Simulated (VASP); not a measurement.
# Ta4Cd3GaO14 (a cell with a defect) in VASP: single point with PBE

Aim: the single point of Ta4Cd3GaO14 (a cell with a defect) with PBE.

Program: VASP 6.6.1. These are calculated values, not measurements. Logs are shortened: lines on timing, memory, paths and dates and some standing lists are left out, and cuts for length are marked.

## (1) Starting point

The cell holds a defect, 22 atoms: a = 7.340 Å, b = 7.340 Å, c = 7.340 Å, α = 60.00°, β = 60.00°, γ = 60.00°.

## (2) Single point, PBE

Input file INCAR:

```
PREC = Accurate ; ENCUT = 520
EDIFF = 1E-6 ; ISMEAR = -1
SIGMA = 0.01 ; LREAL = Auto
LASPH = T ; NELM = 100
ALGO = Fast ; ISIF = 2
LWAVE = F ; LCHARG = F
GGA = PE ; NELECT = 176.0
NBANDS = 106
```

Input file KPOINTS:

```
regular mesh
0
Gamma
  3 3 3
```

Input file POSCAR:

```
Ta4Cd3GaO14
1.0
    0.0000000000      5.1900000000      5.1900000000
    5.1900000000      0.0000000000      5.1900000000
    5.1900000000      5.1900000000      0.0000000000
Ta Ga Cd O
4 1 3 14
Direct
    0.1250000000      0.1250000000      0.1250000000
    0.6250000000      0.1250000000      0.1250000000
    0.1250000000      0.1250000000      0.6250000000
    0.1250000000      0.6250000000      0.1250000000
    0.6250000000      0.6250000000      0.6250000000
    0.1250000000      0.6250000000      0.6250000000
    0.6250000000      0.6250000000      0.1250000000
    0.6250000000      0.1250000000      0.6250000000
    0.5206852870      0.5206852870      0.5206852870
    0.7293147130      0.7293147130      0.7293147130
    0.8014414579      0.1986095348      0.1986095348
    0.4440763642      0.0514983333      0.4440763642
    0.1985016667      0.8059236358      0.8059236358
    0.0513904652      0.4485585421      0.0513904652
    0.1986095348      0.8014414579      0.1986095348
    0.4440763642      0.4440763642      0.0514983333
    0.8059236358      0.1985016667      0.8059236358
    0.0513904652      0.0513904652      0.4485585421
    0.4485585421      0.0513904652      0.0513904652
    0.1986095348      0.1986095348      0.8014414579
    0.0514983333      0.4440763642      0.4440763642
    0.8059236358      0.8059236358      0.1985016667
```

Potentials or basis: VASP PAW PBE potentials, release 64 (Ta_pv, Ga_d, Cd, O).

On the command line:

```bash
$ cat potpaw_PBE.64/Ta_pv/POTCAR potpaw_PBE.64/Ga_d/POTCAR potpaw_PBE.64/Cd/POTCAR potpaw_PBE.64/O/POTCAR > POTCAR
$ mpirun -np 1 vasp_std > vasp.out
```

OUTCAR:

```text
PREC = Accurate
   ENCUT = 520
   EDIFF = 1E-6
   ISMEAR = -1
   LREAL = Auto
   LASPH = T
   NELM = 100
   ISIF = 2
   GGA = PE
   NELECT = 176.0

 ion  position               nearest neighbor table
   1  0.125  0.125  0.125-  11 1.99  14 1.99  15 1.99  18 1.99  19 1.99  20 1.99   6 3.67   8 3.67
                             6 3.67   7 3.67   7 3.67   8 3.67
   2  0.625  0.125  0.125-  12 1.97  16 1.97  17 1.97  22 1.97  19 1.99  11 1.99   7 3.67   8 3.67
                             8 3.67   7 3.67
   3  0.125  0.125  0.625-  12 1.97  13 1.97  17 1.97  21 1.97  20 1.99  18 1.99   6 3.67   8 3.67
                             6 3.67   8 3.67
   4  0.125  0.625  0.125-  13 1.97  16 1.97  21 1.97  22 1.97  15 1.99  14 1.99   6 3.67   7 3.67
                             6 3.67   7 3.67
   5  0.625  0.625  0.625-   9 1.88  10 1.88
   6  0.125  0.625  0.625-   9 2.40  10 2.40  14 2.59  15 2.59  18 2.59  20 2.59  13 2.65  21 2.65
                             3 3.67   4 3.67   1 3.67   4 3.67   7 3.67   1 3.67   3 3.67   8 3.67
   7  0.625  0.625  0.125-   9 2.40  10 2.40  11 2.59  14 2.59  15 2.59  19 2.59  16 2.65  22 2.65
                             2 3.67   4 3.67   6 3.67   8 3.67   1 3.67   2 3.67   8 3.67   1 3.67
   8  0.625  0.125  0.625-   9 2.40  10 2.40  11 2.59  18 2.59  19 2.59  20 2.59  17 2.65  12 2.65
                             2 3.67   3 3.67   1 3.67   2 3.67   7 3.67   6 3.67   7 3.67   1 3.67
   9  0.521  0.521  0.521-   5 1.88   6 2.40   7 2.40   8 2.40
  10  0.729  0.729  0.729-   5 1.88   6 2.40   7 2.40   8 2.40
  11  0.801  0.199  0.199-   1 1.99   2 1.99   8 2.59   7 2.59
  12  0.444  0.051  0.444-   2 1.97   3 1.97   8 2.65
  13  0.199  0.806  0.806-   3 1.97   4 1.97   6 2.65
  14  0.051  0.449  0.051-   1 1.99   4 1.99   6 2.59   7 2.59
  15  0.199  0.801  0.199-   1 1.99   4 1.99   6 2.59   7 2.59
  16  0.444  0.444  0.051-   2 1.97   4 1.97   7 2.65
  17  0.806  0.199  0.806-   2 1.97   3 1.97   8 2.65
  18  0.051  0.051  0.449-   1 1.99   3 1.99   6 2.59   8 2.59
  19  0.449  0.051  0.051-   1 1.99   2 1.99   8 2.59   7 2.59
  20  0.199  0.199  0.801-   1 1.99   3 1.99   6 2.59   8 2.59
  21  0.051  0.444  0.444-   3 1.97   4 1.97   6 2.65
  22  0.806  0.806  0.199-   2 1.97   4 1.97   7 2.65

  LATTYP: Found a face centered cubic cell.
 ALAT       =    10.3800000000

  Lattice vectors:

 A1 = (   0.0000000000,   5.1900000000,   5.1900000000)
 A2 = (   5.1900000000,   0.0000000000,   5.1900000000)
 A3 = (   5.1900000000,   5.1900000000,   0.0000000000)

Analysis of symmetry for initial positions (statically):
=====================================================================
 Subroutine PRICEL returns:
 Original cell was already a primitive cell.

[... 153 lines left out ...]
   TEBEG  =    0.0;   TEEND  =   0.0 temperature during run
   PSTRESS=    0.0 pullay stress
   NELECT =     176.0000    total number of electrons
   NUPDOWN=      -1.0000    fix difference up-down
   EMIN   =  10.00;   EMAX   =-10.00  energy-range for DOS
   EFERMI =   0.00;   METHOD = LEGACY
   ISMEAR =    -1;   SIGMA  =   0.01  broadening in eV -4-tet -1-fermi 0-gaus
   EFERMI_NEDOS =   21; number of points for ismear=-14 and -15
   IALGO  =     68    algorithm
   IMIX   =      4    mixing-type and parameters
     AMIX     =   0.40;   BMIX     =  1.00
     AMIX_MAG =   1.60;   BMIX_MAG =  1.00
  volume/ion in A,a.u.               =      12.71        85.76
  Fermi-wavevector in a.u.,A,eV,Ry     =   1.403035  2.651351 26.783149  1.968506
  Thomas-Fermi vector in A             =   2.525737
   LORBIT       =      0    0 simple, 1 ext, 2 COOP (PROOUT), +10 PAW based schemes
   GGA     = PE    functional components
   LHFCALC =     F    Hartree Fock is set to
   AEXX    =    0.0000 exact exchange contribution
   IVDW    =     0    specifies the selected vdW correction
   LEPSILON=     F    determine dielectric tensor
   LRPA    =     F    only Hartree local field effects (RPA)
 non-spin polarized calculation
 RMM-DIIS sequential band-by-band and
  energy-cutoff  :      520.00
  volume of cell :      279.60
 maximum number of plane-waves:      7631
 NGX is ok and might be reduce to    54
   NGX = 27   NGY = 27   NGZ = 27

 number of electron     176.0000025 magnetization

 Free energy of the ion-electron system (eV)
  ---------------------------------------------------
  ext. energy  EPLUGINS =         0.00000000
  ---------------------------------------------------
  free energy    TOTEN  =      -174.46999737 eV

  energy without entropy =     -174.46999737  energy(sigma->0) =     -174.46999737

 E-fermi :   1.7638     XC(G=0): -10.9488

 val. band max:        1.5362945793   @ k =  -0.3333   0.3333   0.0000
 cond. band min:       3.0765583946   @ k =   0.0000   0.0000   0.0000
 fundamental gap:      1.5402638154
 Fermi energy:         1.7638333350

 k-point     1 :       0.0000    0.0000    0.0000
  band No.  band energies     occupation
      1     -32.3707      2.00000
      2     -32.2956      2.00000
      3     -32.2956      2.00000
      4     -32.2667      2.00000
      5     -32.2175      2.00000
      6     -32.2175      2.00000
[... 607 lines left out ...]
     99       6.9892      0.00000
    100       7.0296      0.00000
 [bands above 100 left out]

------------------------ aborting loop because EDIFF is reached ----------------------------------------

  FORCE on cell =-STRESS in cart. coord.  units (eV):
  Direction    XX          YY          ZZ          XY          YZ          ZX
  --------------------------------------------------------------------------------------
  -------------------------------------------------------------------------------------
  Total       -4.6666325     -4.6666325     -4.6666325     -1.5588274     -1.5588274     -1.5588274
  in kB      -26.7412751    -26.7412751    -26.7412751     -8.9325725     -8.9325725     -8.9325725
  external PRESSURE =     -26.7412751 kB  Pullay stress =       0.0000000 kB

 VOLUME and BASIS-vectors are now :
 -----------------------------------------------------------------------------
  energy-cutoff  :      520.00
  volume of cell :      279.60
      direct lattice vectors                 reciprocal lattice vectors
     0.000000000  5.190000000  5.190000000    -0.096339114  0.096339114  0.096339114
     5.190000000  0.000000000  5.190000000     0.096339114 -0.096339114  0.096339114
     5.190000000  5.190000000  0.000000000     0.096339114  0.096339114 -0.096339114

 POSITION                                       TOTAL-FORCE (eV/Angst)
 -----------------------------------------------------------------------------------
      1.29750      1.29750      1.29750         0.000000      0.000000     -0.000000
      1.29750      3.89250      3.89250         0.000000      0.000000     -0.000000
      3.89250      3.89250      1.29750         0.000000      0.000000     -0.000000
      3.89250      1.29750      3.89250         0.000000     -0.000000     -0.000000
      6.48750      6.48750      6.48750         0.000000      0.000000     -0.000000
      6.48750      3.89250      3.89250         0.000000      0.000000     -0.000000
[... 14 lines left out ...]
      4.60951      2.57203      2.57203         0.040872     -0.001999     -0.001999
      5.21297      5.21297      8.36549         0.001999      0.001999     -0.040872
 -----------------------------------------------------------------------------------
    total drift:                                0.000000      0.000000     -0.000000

  FREE ENERGIE OF THE ION-ELECTRON SYSTEM (eV)
  ---------------------------------------------------
  free  energy   TOTEN  =      -174.4699973728 eV

  energy  without entropy=     -174.4699973728  energy(sigma->0) =     -174.46999737
```

Wall time 10 min (1 thread of Intel Xeon 6975P-C (Granite Rapids), shared host); peak memory 0.5 GiB.

What came out:

```
Free energy            : -174.4700 eV
Largest force          : 0.041 eV/Å
Band gap on the k mesh : 1.54 eV, indirect (least direct gap 1.78 eV)
```

Forces on the atoms (eV/Å):
```
Ta   0.000  0.000  0.000
Ta   0.000  0.000  0.000
Ta   0.000  0.000  0.000
Ta   0.000  0.000  0.000
Ga   0.000  0.000  0.000
Cd   0.000  0.000  0.000
Cd   0.000  0.000  0.000
Cd   0.000  0.000  0.000
O   -0.016 -0.016 -0.016
O    0.016  0.016  0.016
O    0.017  0.018  0.018
O   -0.002  0.041 -0.002
O   -0.041  0.002  0.002
O   -0.018 -0.017 -0.018
O    0.018  0.017  0.018
O   -0.002 -0.002  0.041
O    0.002 -0.041  0.002
O   -0.018 -0.018 -0.017
O   -0.017 -0.018 -0.018
O    0.018  0.018  0.017
O    0.041 -0.002 -0.002
O    0.002  0.002 -0.041
```

Caveat: the cell carries a net charge on a neutralising background, which shifts energy and pressure; the cell is charged against a uniform background, so pressure and absolute levels hang on convention; spin-orbit coupling is left out, which moves the levels of the heavy elements. As with any semilocal functional, this PBE gap is likely too small.
